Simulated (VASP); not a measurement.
# TiTe₂, refit of a machine-learned force field: which settings are enough?

TiTe₂, P-3m1 (no. 164), 72 atoms in the cell. PBE with D3(BJ), machine-learned force field (refit); PAW potentials Te, Ti (PBE set). VASP 6.6.1.

Wanted: force error on test frames within 10 %.

Atoms in the training cell: 72; Target temperature (K): 300.

The series start from ML_AFILT2: 0.002; ML_RCUT1: 8; ML_NHYP: 4; ML_EPS_LOW: 1e-11; ML_LMAX2: 3; ML_RDES_SPARSDES: off. Each series keeps the choices made before it, and each single choice may use up half of a tolerance.

## ML_AFILT2

| ML_AFILT2 | Force error on test frames (meV/Å) | Time for an MD step (ms) |
|---|---|---|
| 0.002 | 62.87 | 9.0 |
| 0.0005 | 62.85 | 7.0 |
| 0.01 | 63.12 | 7.8 |
| 0.05 | 62.9 | 8.2 |

Chosen: 0.0005, the value with the lowest error.

## ML_RCUT1

| ML_RCUT1 | Force error on test frames (meV/Å) | Time for an MD step (ms) |
|---|---|---|
| 8 | 62.85 | 7.0 |
| 4 | 66.83 | 5.0 |
| 5 | 66.56 | 7.4 |
| 6 | 65.59 | 6.5 |
| 10 | 60.48 | 9.1 |

Chosen: 10.

## ML_NHYP

| ML_NHYP | Force error on test frames (meV/Å) | Time for an MD step (ms) |
|---|---|---|
| 4 | 60.48 | 9.1 |
| 1 | 67.5 | 8.5 |
| 2 | 60.15 | 9.8 |
| 3 | 60.06 | 9.8 |
| 6 | 61.01 | 9.1 |

Chosen: 3.

## ML_EPS_LOW

| ML_EPS_LOW | Force error on test frames (meV/Å) | Time for an MD step (ms) |
|---|---|---|
| 1e-5 | 78.94 | 7.3 |
| 1e-7 | 66.23 | 7.0 |
| 1e-9 | 60.65 | 9.1 |
| 1e-11 | 60.06 | 9.8 |
| 1e-13 (reference) | 60.06 | 9.0 |

Chosen: 1e-9, the loosest value from which every tighter one stays within half of the tolerance.

## ML_LMAX2

| ML_LMAX2 | Force error on test frames (meV/Å) | Time for an MD step (ms) |
|---|---|---|
| 1 | 64.3 | 5.5 |
| 2 | 61.3 | 6.5 |
| 3 | 60.65 | 9.1 |
| 4 | 61.04 | 9.8 |
| 6 (reference) | 61.12 | 13 |

Chosen: 2.

## ML_RDES_SPARSDES

| ML_RDES_SPARSDES | Force error on test frames (meV/Å) | Time for an MD step (ms) |
|---|---|---|
| off | 61.3 | 6.5 |
| 0.7 | 61.35 | 5.9 |
| 0.5 | 61.53 | 6.4 |
| 0.3 | 62.02 | 6.4 |
| 0.1 | 68.66 | 5.3 |

Chosen: off; no other choice that stays within half of the tolerance saves 30 % of the time.

## All choices together

| Input | Force error on test frames (meV/Å) | Time for an MD step (ms) |
|---|---|---|
| Bayesian refit, no fast mode (naive) | 63.76 | 248 |
| chosen settings | 61.3 | 6.5 |
| reference settings throughout | 60.49 | 15 |

The tolerance is met.

## The input

INCAR.step1:
```
SYSTEM = TiTe2
ML_LMLFF = .TRUE.
ML_MODE = refit
LWAVE = .FALSE.
LCHARG = .FALSE.
ML_AFILT2 = 5E-4
ML_RCUT1 = 10.0
ML_NHYP = 3
ML_EPS_LOW = 1E-9
ML_LMAX2 = 2
```

INCAR.step2:
```
SYSTEM = TiTe2
ML_LMLFF = .TRUE.
ML_MODE = run
LWAVE = .FALSE.
LCHARG = .FALSE.
IBRION = 11
ISIF = 2
NSW = 14
ISYM = 0
ML_IERR = 1
ML_OUTPUT_MODE = 1
```

INCAR.step3:
```
SYSTEM = TiTe2
ML_LMLFF = .TRUE.
ML_MODE = run
LWAVE = .FALSE.
LCHARG = .FALSE.
IBRION = 0
NSW = 300
POTIM = 3
TEBEG = 300
TEEND = 300
ISYM = 0
MDALGO = 3
LANGEVIN_GAMMA = 10 10
ISIF = 2
RANDOM_SEED = 43501 0 0
ML_OUTBLOCK = 10
NBLOCK = 300
ML_IERR = 50
```

KPOINTS:
```
k-points
0
Gamma
  1 1 1
```

POSCAR.step1:
```
TiTe2
1.0
   11.3310000000      0.0000000000      0.0000000000
    0.0000000000     13.0839118004      0.0000000000
    0.0000000000      0.0000000000     12.9960000000
Te Ti
48 24
Direct
    0.0000000000      0.1666666667      0.3686000000
    0.0000000000      0.1666666667      0.8686000000
    0.3333333333      0.1666666667      0.3686000000
    0.3333333333      0.1666666667      0.8686000000
    0.1666666666      0.4166666667      0.3686000000
    0.1666666666      0.4166666667      0.8686000000
    0.0000000000      0.6666666667      0.3686000000
    0.0000000000      0.6666666667      0.8686000000
    0.6666666666      0.1666666667      0.3686000000
    0.6666666666      0.1666666667      0.8686000000
    0.5000000000      0.4166666667      0.3686000000
    0.5000000000      0.4166666667      0.8686000000
    0.3333333333      0.6666666667      0.3686000000
    0.3333333333      0.6666666667      0.8686000000
    0.1666666666      0.9166666667      0.3686000000
    0.1666666666      0.9166666667      0.8686000000
    0.8333333333      0.4166666667      0.3686000000
    0.8333333333      0.4166666667      0.8686000000
    0.6666666667      0.6666666667      0.3686000000
    0.6666666667      0.6666666667      0.8686000000
    0.5000000000      0.9166666667      0.3686000000
    0.5000000000      0.9166666667      0.8686000000
    0.8333333333      0.9166666667      0.3686000000
    0.8333333333      0.9166666667      0.8686000000
    0.1666666667      0.0833333333      0.1314000000
    0.1666666667      0.0833333333      0.6314000000
    0.5000000000      0.0833333333      0.1314000000
    0.5000000000      0.0833333333      0.6314000000
    0.3333333334      0.3333333333      0.1314000000
    0.3333333334      0.3333333333      0.6314000000
    0.1666666667      0.5833333333      0.1314000000
    0.1666666667      0.5833333333      0.6314000000
    0.8333333333      0.0833333333      0.1314000000
    0.8333333333      0.0833333333      0.6314000000
    0.6666666667      0.3333333333      0.1314000000
    0.6666666667      0.3333333333      0.6314000000
    0.5000000000      0.5833333333      0.1314000000
    0.5000000000      0.5833333333      0.6314000000
    0.3333333334      0.8333333333      0.1314000000
    0.3333333334      0.8333333333      0.6314000000
    0.0000000000      0.3333333333      0.1314000000
    0.0000000000      0.3333333333      0.6314000000
    0.8333333334      0.5833333333      0.1314000000
    0.8333333334      0.5833333333      0.6314000000
    0.6666666667      0.8333333333      0.1314000000
    0.6666666667      0.8333333333      0.6314000000
    0.0000000000      0.8333333333      0.1314000000
    0.0000000000      0.8333333333      0.6314000000
    0.0000000000      0.0000000000      0.0000000000
    0.0000000000      0.0000000000      0.5000000000
    0.3333333333      0.0000000000      0.0000000000
    0.3333333333      0.0000000000      0.5000000000
    0.1666666667      0.2500000000      0.0000000000
    0.1666666667      0.2500000000      0.5000000000
    0.0000000000      0.5000000000      0.0000000000
    0.0000000000      0.5000000000      0.5000000000
    0.6666666667      0.0000000000      0.0000000000
    0.6666666667      0.0000000000      0.5000000000
    0.5000000000      0.2500000000      0.0000000000
    0.5000000000      0.2500000000      0.5000000000
    0.3333333333      0.5000000000      0.0000000000
    0.3333333333      0.5000000000      0.5000000000
    0.1666666667      0.7500000000      0.0000000000
    0.1666666667      0.7500000000      0.5000000000
    0.8333333333      0.2500000000      0.0000000000
    0.8333333333      0.2500000000      0.5000000000
    0.6666666667      0.5000000000      0.0000000000
    0.6666666667      0.5000000000      0.5000000000
    0.5000000000      0.7500000000      0.0000000000
    0.5000000000      0.7500000000      0.5000000000
    0.8333333333      0.7500000000      0.0000000000
    0.8333333333      0.7500000000      0.5000000000
```

POSCAR.step2:
```
TiTe2
1.0
   11.116244000000      0.000000000000      0.000000000000
    0.000000000000     12.835933000000      0.000000000000
    0.000000000000      0.000000000000     12.749687000000
Te Ti
48 24
Direct
    0.001498520000      0.153671940000      0.362283550000
    0.015158750000      0.169590860000      0.850235670000
    0.335928380000      0.164444730000      0.353125240000
    0.347111390000      0.160747840000      0.849544960000
    0.159510250000      0.407511970000      0.342031210000
    0.179286480000      0.427507310000      0.848016090000
    0.003184910000      0.662581430000      0.344658100000
    0.007038140000      0.674383840000      0.865575300000
    0.681263310000      0.160195720000      0.365403520000
    0.691198360000      0.170937570000      0.860499710000
    0.495930690000      0.412203660000      0.358889650000
    0.507838960000      0.412179660000      0.848982860000
    0.335702340000      0.655681940000      0.362639780000
    0.339853430000      0.666649710000      0.854973400000
    0.184212320000      0.898054870000      0.347653060000
    0.180216890000      0.924155440000      0.854953820000
    0.838748660000      0.406871120000      0.352724570000
    0.857739240000      0.396502050000      0.862076300000
    0.664615320000      0.656875260000      0.352281820000
    0.685278290000      0.657176910000      0.848641090000
    0.515047140000      0.897619130000      0.362621190000
    0.516200870000      0.919492180000      0.856094420000
    0.836121110000      0.922373110000      0.352917980000
    0.841319740000      0.918337760000      0.851481370000
    0.187692210000      0.082072620000      0.130036810000
    0.176387890000      0.075073430000      0.633426330000
    0.504099090000      0.077874020000      0.128856670000
    0.515563560000      0.073813800000      0.633788930000
    0.348073380000      0.331962560000      0.118629580000
    0.337485680000      0.329032570000      0.622627690000
    0.181245280000      0.581518460000      0.132218930000
    0.164832300000      0.593676670000      0.625781460000
    0.852128200000      0.086655090000      0.127837220000
    0.833021560000      0.073574530000      0.631732480000
    0.672949270000      0.327328970000      0.131086320000
    0.674092300000      0.327469360000      0.618429180000
    0.506413540000      0.575664810000      0.130297330000
    0.488294800000      0.560463770000      0.626414590000
    0.355699800000      0.822803140000      0.118384290000
    0.338302510000      0.813152020000      0.622826390000
    0.033297500000      0.325485080000      0.130139500000
    0.011122820000      0.330785120000      0.631681670000
    0.831912430000      0.579388980000      0.125946600000
    0.851782470000      0.581848570000      0.616315930000
    0.685971070000      0.836595590000      0.127560860000
    0.678139370000      0.824843710000      0.627471280000
    0.021481310000      0.836579010000      0.129171530000
    0.010178270000      0.831823810000      0.628129780000
    0.016938140000      0.005023450000     -0.006879230000
    0.001061460000     -0.007264210000      0.497614250000
    0.347267130000      0.004615390000     -0.013630890000
    0.337487960000     -0.016700880000      0.491016410000
    0.181851580000      0.254304180000     -0.012798340000
    0.166702460000      0.246758220000      0.486604710000
    0.015376960000      0.494222840000      0.002948140000
    0.010017640000      0.492426870000      0.484903030000
    0.686856590000     -0.003057000000     -0.013084390000
    0.677889960000     -0.014051690000      0.496899220000
    0.505784420000      0.245961460000     -0.020526060000
    0.497001610000      0.232811450000      0.493035980000
    0.351435650000      0.499264370000     -0.007157680000
    0.310877530000      0.484217060000      0.483539980000
    0.176068210000      0.756351360000     -0.005711520000
    0.166497150000      0.743203890000      0.484462880000
    0.852303400000      0.245259890000     -0.001646440000
    0.851155220000      0.252024650000      0.499758430000
    0.674410870000      0.485451270000     -0.014651370000
    0.681007010000      0.493244120000      0.491712730000
    0.518166930000      0.744493710000     -0.018596520000
    0.521299010000      0.726698930000      0.496519240000
    0.828881810000      0.744257570000     -0.010702270000
    0.837530310000      0.750935690000      0.484312620000
```

POSCAR.step3:
```
TiTe2
1.0
   22.232487642523      0.000000000000      0.000000000000
    0.000000000000     25.671865450380      0.000000000000
    0.000000000000      0.000000000000     25.499374230186
Te Ti
384 192
Direct
    0.000000000000      0.083333333400      0.184300000000
    0.000000000000      0.083333333400      0.684300000000
    0.000000000000      0.583333333400      0.184300000000
    0.000000000000      0.583333333400      0.684300000000
    0.500000000000      0.083333333400      0.184300000000
    0.500000000000      0.083333333400      0.684300000000
    0.500000000000      0.583333333400      0.184300000000
    0.500000000000      0.583333333400      0.684300000000
    0.000000000000      0.083333333400      0.434300000000
    0.000000000000      0.083333333400      0.934300000000
    0.000000000000      0.583333333400      0.434300000000
    0.000000000000      0.583333333400      0.934300000000
    0.500000000000      0.083333333400      0.434300000000
    0.500000000000      0.083333333400      0.934300000000
    0.500000000000      0.583333333400      0.434300000000
    0.500000000000      0.583333333400      0.934300000000
    0.166666666600      0.083333333400      0.184300000000
    0.166666666600      0.083333333400      0.684300000000
    0.166666666600      0.583333333400      0.184300000000
    0.166666666600      0.583333333400      0.684300000000
    0.666666666600      0.083333333400      0.184300000000
    0.666666666600      0.083333333400      0.684300000000
    0.666666666600      0.583333333400      0.184300000000
    0.666666666600      0.583333333400      0.684300000000
    0.166666666600      0.083333333400      0.434300000000
    0.166666666600      0.083333333400      0.934300000000
    0.166666666600      0.583333333400      0.434300000000
    0.166666666600      0.583333333400      0.934300000000
    0.666666666600      0.083333333400      0.434300000000
    0.666666666600      0.083333333400      0.934300000000
    0.666666666600      0.583333333400      0.434300000000
    0.666666666600      0.583333333400      0.934300000000
    0.083333333300      0.208333333400      0.184300000000
    0.083333333300      0.208333333400      0.684300000000
    0.083333333300      0.708333333400      0.184300000000
    0.083333333300      0.708333333400      0.684300000000
    0.583333333300      0.208333333400      0.184300000000
    0.583333333300      0.208333333400      0.684300000000
    0.583333333300      0.708333333400      0.184300000000
    0.583333333300      0.708333333400      0.684300000000
    0.083333333300      0.208333333400      0.434300000000
    0.083333333300      0.208333333400      0.934300000000
    0.083333333300      0.708333333400      0.434300000000
    0.083333333300      0.708333333400      0.934300000000
    0.583333333300      0.208333333400      0.434300000000
    0.583333333300      0.208333333400      0.934300000000
    0.583333333300      0.708333333400      0.434300000000
    0.583333333300      0.708333333400      0.934300000000
    0.000000000000      0.333333333400      0.184300000000
    0.000000000000      0.333333333400      0.684300000000
    0.000000000000      0.833333333400      0.184300000000
    0.000000000000      0.833333333400      0.684300000000
    0.500000000000      0.333333333400      0.184300000000
    0.500000000000      0.333333333400      0.684300000000
    0.500000000000      0.833333333400      0.184300000000
    0.500000000000      0.833333333400      0.684300000000
    0.000000000000      0.333333333400      0.434300000000
    0.000000000000      0.333333333400      0.934300000000
    0.000000000000      0.833333333400      0.434300000000
    0.000000000000      0.833333333400      0.934300000000
    0.500000000000      0.333333333400      0.434300000000
[... 468 lines left out ...]
    0.333333333400      0.250000000000      0.500000000000
    0.333333333400      0.750000000000      0.000000000000
    0.333333333400      0.750000000000      0.500000000000
    0.833333333300      0.250000000000      0.000000000000
    0.833333333300      0.250000000000      0.500000000000
    0.833333333300      0.750000000000      0.000000000000
    0.833333333300      0.750000000000      0.500000000000
    0.333333333400      0.250000000000      0.250000000000
    0.333333333400      0.250000000000      0.750000000000
    0.333333333400      0.750000000000      0.250000000000
    0.333333333400      0.750000000000      0.750000000000
    0.833333333300      0.250000000000      0.250000000000
    0.833333333300      0.250000000000      0.750000000000
    0.833333333300      0.750000000000      0.250000000000
    0.833333333300      0.750000000000      0.750000000000
    0.250000000000      0.375000000000      0.000000000000
    0.250000000000      0.375000000000      0.500000000000
    0.250000000000      0.875000000000      0.000000000000
    0.250000000000      0.875000000000      0.500000000000
    0.750000000000      0.375000000000      0.000000000000
    0.750000000000      0.375000000000      0.500000000000
    0.750000000000      0.875000000000      0.000000000000
    0.750000000000      0.875000000000      0.500000000000
    0.250000000000      0.375000000000      0.250000000000
    0.250000000000      0.375000000000      0.750000000000
    0.250000000000      0.875000000000      0.250000000000
    0.250000000000      0.875000000000      0.750000000000
    0.750000000000      0.375000000000      0.250000000000
    0.750000000000      0.375000000000      0.750000000000
    0.750000000000      0.875000000000      0.250000000000
    0.750000000000      0.875000000000      0.750000000000
    0.416666666600      0.375000000000      0.000000000000
    0.416666666600      0.375000000000      0.500000000000
    0.416666666600      0.875000000000      0.000000000000
    0.416666666600      0.875000000000      0.500000000000
    0.916666666600      0.375000000000      0.000000000000
    0.916666666600      0.375000000000      0.500000000000
    0.916666666600      0.875000000000      0.000000000000
    0.916666666600      0.875000000000      0.500000000000
    0.416666666600      0.375000000000      0.250000000000
    0.416666666600      0.375000000000      0.750000000000
    0.416666666600      0.875000000000      0.250000000000
    0.416666666600      0.875000000000      0.750000000000
    0.916666666600      0.375000000000      0.250000000000
    0.916666666600      0.375000000000      0.750000000000
    0.916666666600      0.875000000000      0.250000000000
    0.916666666600      0.875000000000      0.750000000000
```

1 further input file isn't shown.

Commands (each step's output is kept before the next begins):
```
cat potpaw_PBE.64/Te/POTCAR potpaw_PBE.64/Ti/POTCAR > POTCAR
cp ../ML_AB.train ML_AB
cp INCAR.step1 INCAR
cp POSCAR.step1 POSCAR
mpirun -np 8 vasp_gam > vasp.out
cp ML_FFN ML_FF
# POSCAR.test: 13 further structures after the one in POSCAR, taken evenly from XDATCAR of a force-field run
cp INCAR.step2 INCAR
cp POSCAR.step2 POSCAR
mpirun -np 8 vasp_gam < POSCAR.test > vasp.out
cp INCAR.step3 INCAR
cp POSCAR.step3 POSCAR
mpirun -np 8 vasp_gam > vasp.out
```

Limits: The settings are judged on half of the 14 test frames, all at one temperature; the other half is kept to check the outcome.

The chosen input took VASP 6.6.1 10 s on 8 cores (Intel Xeon 6975P-C (Granite Rapids)), a shared host.

## An input that fails: no training data in the folder

What the run shows: ERROR: ML_AB is missing, exiting.
